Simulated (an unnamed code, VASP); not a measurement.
# TiNi: VASP beside the unnamed code, part 2 of 2

Aim: how closely do two programs agree when they are given the same cell, functional and k mesh?

VASP 6.6.1 and the unnamed code.

So far: The structure; the unnamed code: relaxation of cell and atoms, PBE.

## Step 3: VASP: relaxation of cell and atoms, PBE

Level of this step: PBE, spin-polarised from a ferromagnetic start; plane waves and PAW (Ni, Ti_sv) (VASP).

The same cell, functional, mesh and smearing now go to VASP, with its own data sets and cutoff.

Lines of VASP's logs that name or quote its potential files are left out.

Input file INCAR:

```
SYSTEM = TiNi
PREC = Accurate
ENCUT = 450
EDIFF = 1E-06
NELM = 100
ISMEAR = 1
SIGMA = 0.1
LREAL = .FALSE.
ALGO = Normal
GGA = PE
NBANDS = 18
ISPIN = 2
MAGMOM = 1 1
LMAXMIX = 4
LORBIT = 11
LWAVE = .FALSE.
LCHARG = .FALSE.
KPAR = 2
IBRION = 2
NSW = 50
ISIF = 3
EDIFFG = -0.01
```

Input file POSCAR:

```
TiNi
1.0
    2.9880661300      0.0000000000      0.0000000000
    0.0000000000      2.9880661300      0.0000000000
    0.0000000000      0.0000000000      2.9880661300
Ni Ti
1 1
Direct
    0.0000000000      0.0000000000      0.0000000000
    0.5000000000      0.5000000000      0.5000000000
```

Input file KPOINTS:

```
Automatic mesh
0
Gamma
10 10 10
0 0 0
```

The projector-augmented-wave data sets are Ni and Ti_sv (PBE family, release 64).

Started as:

```
$ mpirun -np 2 vasp_std
```

Numbers of over 12 decimals in the logs are rounded to 6 here.

The log of the run:

```text
[banner, memory and clock lines left out]
running    2 mpi-ranks, on    1 nodes
 distrk:  each k-point on    1 cores,    2 groups
 distr:  one band on    1 cores,    1 groups

 POSCAR found type information on POSCAR NiTi
 POSCAR found :  2 types and       2 ions
 LDA part: xc-table for (Slater+PW92), standard interpolation
 POSCAR, INCAR and KPOINTS ok, starting setup
 FFT: planning ... GRIDC
 FFT: planning ... GRID_SOFT
 FFT: planning ... GRID
 WAVECAR not read
 entering main loop
       N       E                     dE             d eps       ncg     rms          rms(c)
DAV:   1     0.159535736245E+03    0.15954E+03   -0.10136E+04  4192   0.145E+03
DAV:   2    -0.225625301063E+01   -0.16179E+03   -0.15739E+03  4078   0.339E+02
DAV:   3    -0.155763777421E+02   -0.13320E+02   -0.13133E+02  6290   0.930E+01
DAV:   4    -0.160572524605E+02   -0.48087E+00   -0.47710E+00  4808   0.151E+01
DAV:   5    -0.160727678990E+02   -0.15515E-01   -0.15511E-01  4960   0.263E+00    0.145E+01
DAV:   6    -0.145936028193E+02    0.14792E+01   -0.12213E+01  4472   0.519E+01    0.775E+00
DAV:   7    -0.155610577855E+02   -0.96745E+00   -0.12812E+01  5038   0.432E+01    0.177E+01
DAV:   8    -0.140189609179E+02    0.15421E+01   -0.10513E+01  5022   0.318E+01    0.191E+00
DAV:   9    -0.140215530034E+02   -0.25921E-02   -0.20167E-01  5704   0.535E+00    0.135E+00
DAV:  10    -0.140234558516E+02   -0.19028E-02   -0.22266E-02  4512   0.150E+00    0.911E-01
DAV:  11    -0.140194342033E+02    0.40216E-02   -0.92813E-03  5552   0.121E+00    0.348E-01
DAV:  12    -0.140190625563E+02    0.37165E-03   -0.10967E-03  5596   0.336E-01    0.189E-01
DAV:  13    -0.140188978469E+02    0.16471E-03   -0.69226E-04  5448   0.269E-01    0.447E-02
DAV:  14    -0.140188849352E+02    0.12912E-04   -0.45439E-05  4742   0.648E-02    0.233E-02
DAV:  15    -0.140188838080E+02    0.11272E-05   -0.10649E-06  2962   0.109E-02    0.178E-02
DAV:  16    -0.140188815865E+02    0.22215E-05   -0.40977E-06  3604   0.219E-02    0.671E-03
DAV:  17    -0.140188812870E+02    0.29948E-06   -0.93971E-07  2312   0.898E-03
   1 F= -.14018881E+02 E0= -.14018748E+02  d E =-.140189E+02  mag=    -0.0001
 curvature:   0.00 expect dE= 0.000E+00 dE for cont linesearch  0.000E+00
 trial: gam= 0.00000 g(F)=  0.000E+00 g(S)=  0.215E-01 ort = 0.000E+00 (trialstep = 0.100E+01)
 search vector abs. value=  0.215E-01
 bond charge predicted
       N       E                     dE             d eps       ncg     rms          rms(c)
DAV:   1    -0.146347830649E+02   -0.61590E+00   -0.92770E+00  4436   0.435E+01    0.725E+00
DAV:   2    -0.159378346505E+02   -0.13031E+01   -0.12823E+01  4284   0.445E+01    0.196E+01
DAV:   3    -0.140697402036E+02    0.18681E+01   -0.15905E+01  5256   0.377E+01    0.246E+00
DAV:   4    -0.140348260994E+02    0.34914E-01   -0.15465E-01  4824   0.347E+00    0.164E+00
DAV:   5    -0.140199008329E+02    0.14925E-01   -0.40801E-02  6012   0.159E+00    0.881E-01
DAV:   6    -0.140196116897E+02    0.28914E-03   -0.81845E-03  6096   0.795E-01    0.441E-01
DAV:   7    -0.140188964338E+02    0.71526E-03   -0.50112E-03  5796   0.711E-01    0.642E-02
DAV:   8    -0.140188992941E+02   -0.28602E-05   -0.25752E-04  4968   0.127E-01    0.209E-02
DAV:   9    -0.140188979372E+02    0.13569E-05   -0.18254E-05  4998   0.492E-02    0.120E-02
DAV:  10    -0.140188977880E+02    0.14917E-06   -0.21703E-06  3452   0.191E-02
   2 F= -.14018898E+02 E0= -.14018797E+02  d E =-.165010E-04  mag=     0.0000
 trial-energy change:   -0.000017  1 .order    0.000011   -0.021460    0.021481
 step:   0.4998(harm=  0.4998)  dis= 0.00000  next Energy=   -14.024244 (dE=-0.536E-02)
 bond charge predicted
       N       E                     dE             d eps       ncg     rms          rms(c)
DAV:   1    -0.141769709860E+02   -0.15807E+00   -0.22855E+00  4536   0.209E+01    0.371E+00
DAV:   2    -0.144865736002E+02   -0.30960E+00   -0.32778E+00  4288   0.249E+01    0.666E+00
DAV:   3    -0.140265908881E+02    0.45998E+00   -0.16314E+00  4960   0.183E+01    0.868E-01
DAV:   4    -0.140222562024E+02    0.43347E-02   -0.30322E-02  5300   0.159E+00    0.289E-01
DAV:   5    -0.140231319458E+02   -0.87574E-03   -0.46083E-03  5236   0.366E-01    0.234E-01
DAV:   6    -0.140240338290E+02   -0.90188E-03   -0.22115E-03  6428   0.404E-01    0.467E-02
DAV:   7    -0.140241554821E+02   -0.12165E-03   -0.35065E-04  4912   0.152E-01    0.103E-02
DAV:   8    -0.140241574272E+02   -0.19452E-05   -0.39218E-05  4448   0.428E-02    0.112E-02
DAV:   9    -0.140241584918E+02   -0.10645E-05   -0.90955E-06  4048   0.297E-02    0.114E-02
DAV:  10    -0.140241584007E+02    0.91109E-07   -0.15181E-06  3408   0.153E-02
   3 F= -.14024158E+02 E0= -.14024035E+02  d E =-.527711E-02  mag=    -0.0000
 curvature:  -0.25 expect dE=-0.286E-07 dE for cont linesearch -0.286E-07
 trial: gam= 0.00000 g(F)=  0.148E-66 g(S)=  0.114E-06 ort =-0.496E-04 (trialstep = 0.900E+00)
 search vector abs. value=  0.115E-06
 reached required accuracy - stopping structural energy minimisation
```

Parts of OUTCAR (step 3):

```text
ion  position               nearest neighbor table
   1  0.000  0.000  0.000-   2 2.59   2 2.59   2 2.59   2 2.59   2 2.59   2 2.59   2 2.59   2 2.59

  LATTYP: Found a simple cubic cell.
 ALAT       =     2.9880661300

 Subroutine GETGRP returns: Found 48 space group operations
 (whereof 48 operations were pure point group operations)

The static configuration has the point symmetry O_h .

 Found     56 irreducible k-points:

   k-points           NKPTS =     56   k-points in BZ     NKDIM =     56   number of bands    NBANDS=     18

   dimension x,y,z NGX =    24 NGY =   24 NGZ =   24
   dimension x,y,z NGXF=    48 NGYF=   48 NGZF=   48

   ENCUT  =  450.0 eV  33.07 Ry    5.75 a.u.   5.17  5.17  5.17*2*pi/ulx,y,z

   NELECT =      22.0000    total number of electrons

 k-points in reciprocal lattice and weights: Automatic mesh
   0.00000000  0.00000000  0.00000000       0.001
   0.10000000  0.00000000  0.00000000       0.006
   0.20000000  0.00000000  0.00000000       0.006
   0.30000000  0.00000000  0.00000000       0.006
   0.40000000  0.00000000  0.00000000       0.006
   0.50000000  0.00000000  0.00000000       0.003
   0.10000000  0.10000000  0.00000000       0.012
   0.20000000  0.10000000  0.00000000       0.024
   0.30000000  0.10000000  0.00000000       0.024
[...]
0.50000000  0.50000000  0.40000000       0.006
   0.50000000  0.50000000  0.50000000       0.001

 average (electrostatic) potential at core
       1 -82.2938       2 -71.8956

 E-fermi :   9.4139

 spin component 1
 k-point     1 :       0.0000    0.0000    0.0000
  band No.  band energies     occupation
    ...
      6       5.5875      1.00000
      7       5.5875      1.00000
      8       7.4252      1.00000
      9       7.4252      1.00000
     10       7.4252      1.00000
     11       9.8032     -0.00000
     12       9.8032     -0.00000
     13      11.8877      0.00000
     14      11.8877      0.00000
     15      11.8877      0.00000
    ...

 k-point     2 :       0.1000    0.0000    0.0000
  band No.  band energies     occupation
    ...
      6       5.6636      1.00000
      7       5.6644      1.00000
      8       7.4122      1.00000
      9       7.4122      1.00000
     10       7.4514      1.00000
     11       9.7245     -0.00005
     12       9.8331     -0.00000
     13      11.6444      0.00000
     14      11.6444      0.00000
     15      11.8566      0.00000
    ...

 k-point     3 :       0.2000    0.0000    0.0000
  band No.  band energies     occupation
    ...
      6       5.8510      1.00000
      7       5.8833      1.00000
      8       7.3805      1.00000
      9       7.3805      1.00000
     10       7.5217      1.00000
     11       9.4993     -0.00259
     12       9.8587     -0.00000
     13      11.0995     -0.00000
     14      11.0995     -0.00000
     15      11.7734      0.00000
    ...

 k-point     4 :       0.3000    0.0000    0.0000
  band No.  band energies     occupation
    ...
      7       6.2048      1.00000
      8       7.3475      1.00000
      9       7.3475      1.00000
     10       7.6127      1.00000
     11       9.1676      1.00136
     12       9.6625     -0.00124
     13      10.5389     -0.00000
     14      10.5389     -0.00000
     15      11.6662      0.00000
     16      13.8716      0.00000
    ...

 k-point     5 :       0.4000    0.0000    0.0000
  band No.  band energies     occupation
    ...
      8       7.3268      1.00000
      9       7.3268      1.00000
     10       7.6902      1.00000
     11       8.8253      1.00000
     12       9.1109      1.00008
     13      10.1408     -0.00000
     14      10.1408     -0.00000
     15      11.5759      0.00000
     16      13.2063      0.00000
     17      22.8512      0.00000
    ...

 k-point     6 :       0.5000    0.0000    0.0000
  band No.  band energies     occupation
    ...
      8       7.3206      1.00000
      9       7.3206      1.00000
     10       7.7207      1.00000
     11       8.6623      1.00000
     12       8.7682      1.00000
     13       9.9977     -0.00000
     14       9.9977     -0.00000
     15      11.5402      0.00000
     16      13.0749      0.00000
     17      23.1420      0.00000
    ...

  Total       -0.0012578     -0.0012578     -0.0012578      0.0000000      0.0000000     -0.0000000
  in kB       -0.0740667     -0.0740667     -0.0740667      0.0000000      0.0000000     -0.0000000
  external PRESSURE =      -0.0740667 kB  Pullay stress =       0.0000000 kB

  energy-cutoff  :      450.00
  volume of cell :       27.21
      direct lattice vectors                 reciprocal lattice vectors
     3.007681415 -0.000000000  0.000000000     0.332482022  0.000000000 -0.000000000
    -0.000000000  3.007681415 -0.000000000     0.000000000  0.332482022 -0.000000000
     0.000000000  0.000000000  3.007681415    -0.000000000  0.000000000  0.332482022

 POSITION                                       TOTAL-FORCE (eV/Angst)
 -----------------------------------------------------------------------------------
      0.00000      0.00000      0.00000        -0.000000     -0.000000      0.000000
      1.50384      1.50384      1.50384         0.000000      0.000000      0.000000
 -----------------------------------------------------------------------------------
    total drift:                                0.000000      0.000000     -0.000000

  FREE ENERGIE OF THE ION-ELECTRON SYSTEM (eV)
  ---------------------------------------------------
  free  energy   TOTEN  =       -14.0241584007 eV

  energy  without entropy=      -14.0237881636  energy(sigma->0) =      -14.02403499

 reached required accuracy - stopping structural energy minimisation

 total charge
# of ion       s       p       d       tot
------------------------------------------
    1        0.573   0.467   8.312   9.351
    2        2.236   6.160   1.836  10.232
--------------------------------------------------
tot          2.808   6.627  10.147  19.583

 magnetization (x)
# of ion       s       p       d       tot
------------------------------------------
    1        0.000  -0.000  -0.000  -0.000
    2       -0.000   0.000   0.000   0.000
--------------------------------------------------
tot         -0.000  -0.000  -0.000  -0.000

[... 1 further part left out ...]
```

The moments of the start collapse, so the state is non-magnetic; other starts or orders were not tried. LASPH is off, so gradient terms of the non-spherical density inside the spheres are left out; for open d or f shells this can shift gaps and moments. The run keeps the 48 symmetry operations of its start, so it cannot find a distortion of lower symmetry.

## Step 4: Differences

Known differences besides the PAW data sets themselves: both relaxations stop at a tolerance, which leaves soft axes loose, and VASP keeps its plane-wave basis; the data sets hold 30 valence electrons in the unnamed code (default PAW (the set named soft_2) files) and 22 in VASP; the cutoff is 420 eV in the unnamed code and 450 eV in VASP; VASP leaves aspherical gradient terms in its spheres out (LASPH is not set), the unnamed code keeps them; the unnamed code adds a Pulay correction to the stress that steers its cell, VASP none. Total energies have different zeros and are not compared.

Both answers:

```
                                         quantity  unnamed  VASP  difference
                                      volume (Å³)   27.28  27.21     +0.27 %
edge a after relaxation, in the typed setting (Å)   3.010  3.008     +0.09 %
```

The walks stopped with 0.00 GPa left in the unnamed code and -0.01 GPa in VASP; each walk ends within a tolerance, so the volume difference is uncertain by about these residues over the bulk modulus, most in soft cells.

## Step 5: Results

| Property | Result |
| --- | --- |
| difference in volume (relaxation of cell and atoms, PBE) | 0.27 % |

**Reading.** The difference in volume is 0.27 % (relaxation of cell and atoms, PBE), within the 1.2 % picked in this series as the mark of a large difference, as far as the stopping tolerances let one tell. How closely two codes agree says nothing of how well the functional describes the real material.

[Lines on the potential files, build, host, timing and source positions are cut from VASP's logs without a mark.]

[Logs are printed without paths, hosts, clocks, repeated set-up lines and the standing remarks that a program may print on its own settings, such as how far it seeks lower states.]

[Hosts, paths, dates, database ids (printed as entryN), source tags and the programs' standing remarks are cut or masked in the printed files.]
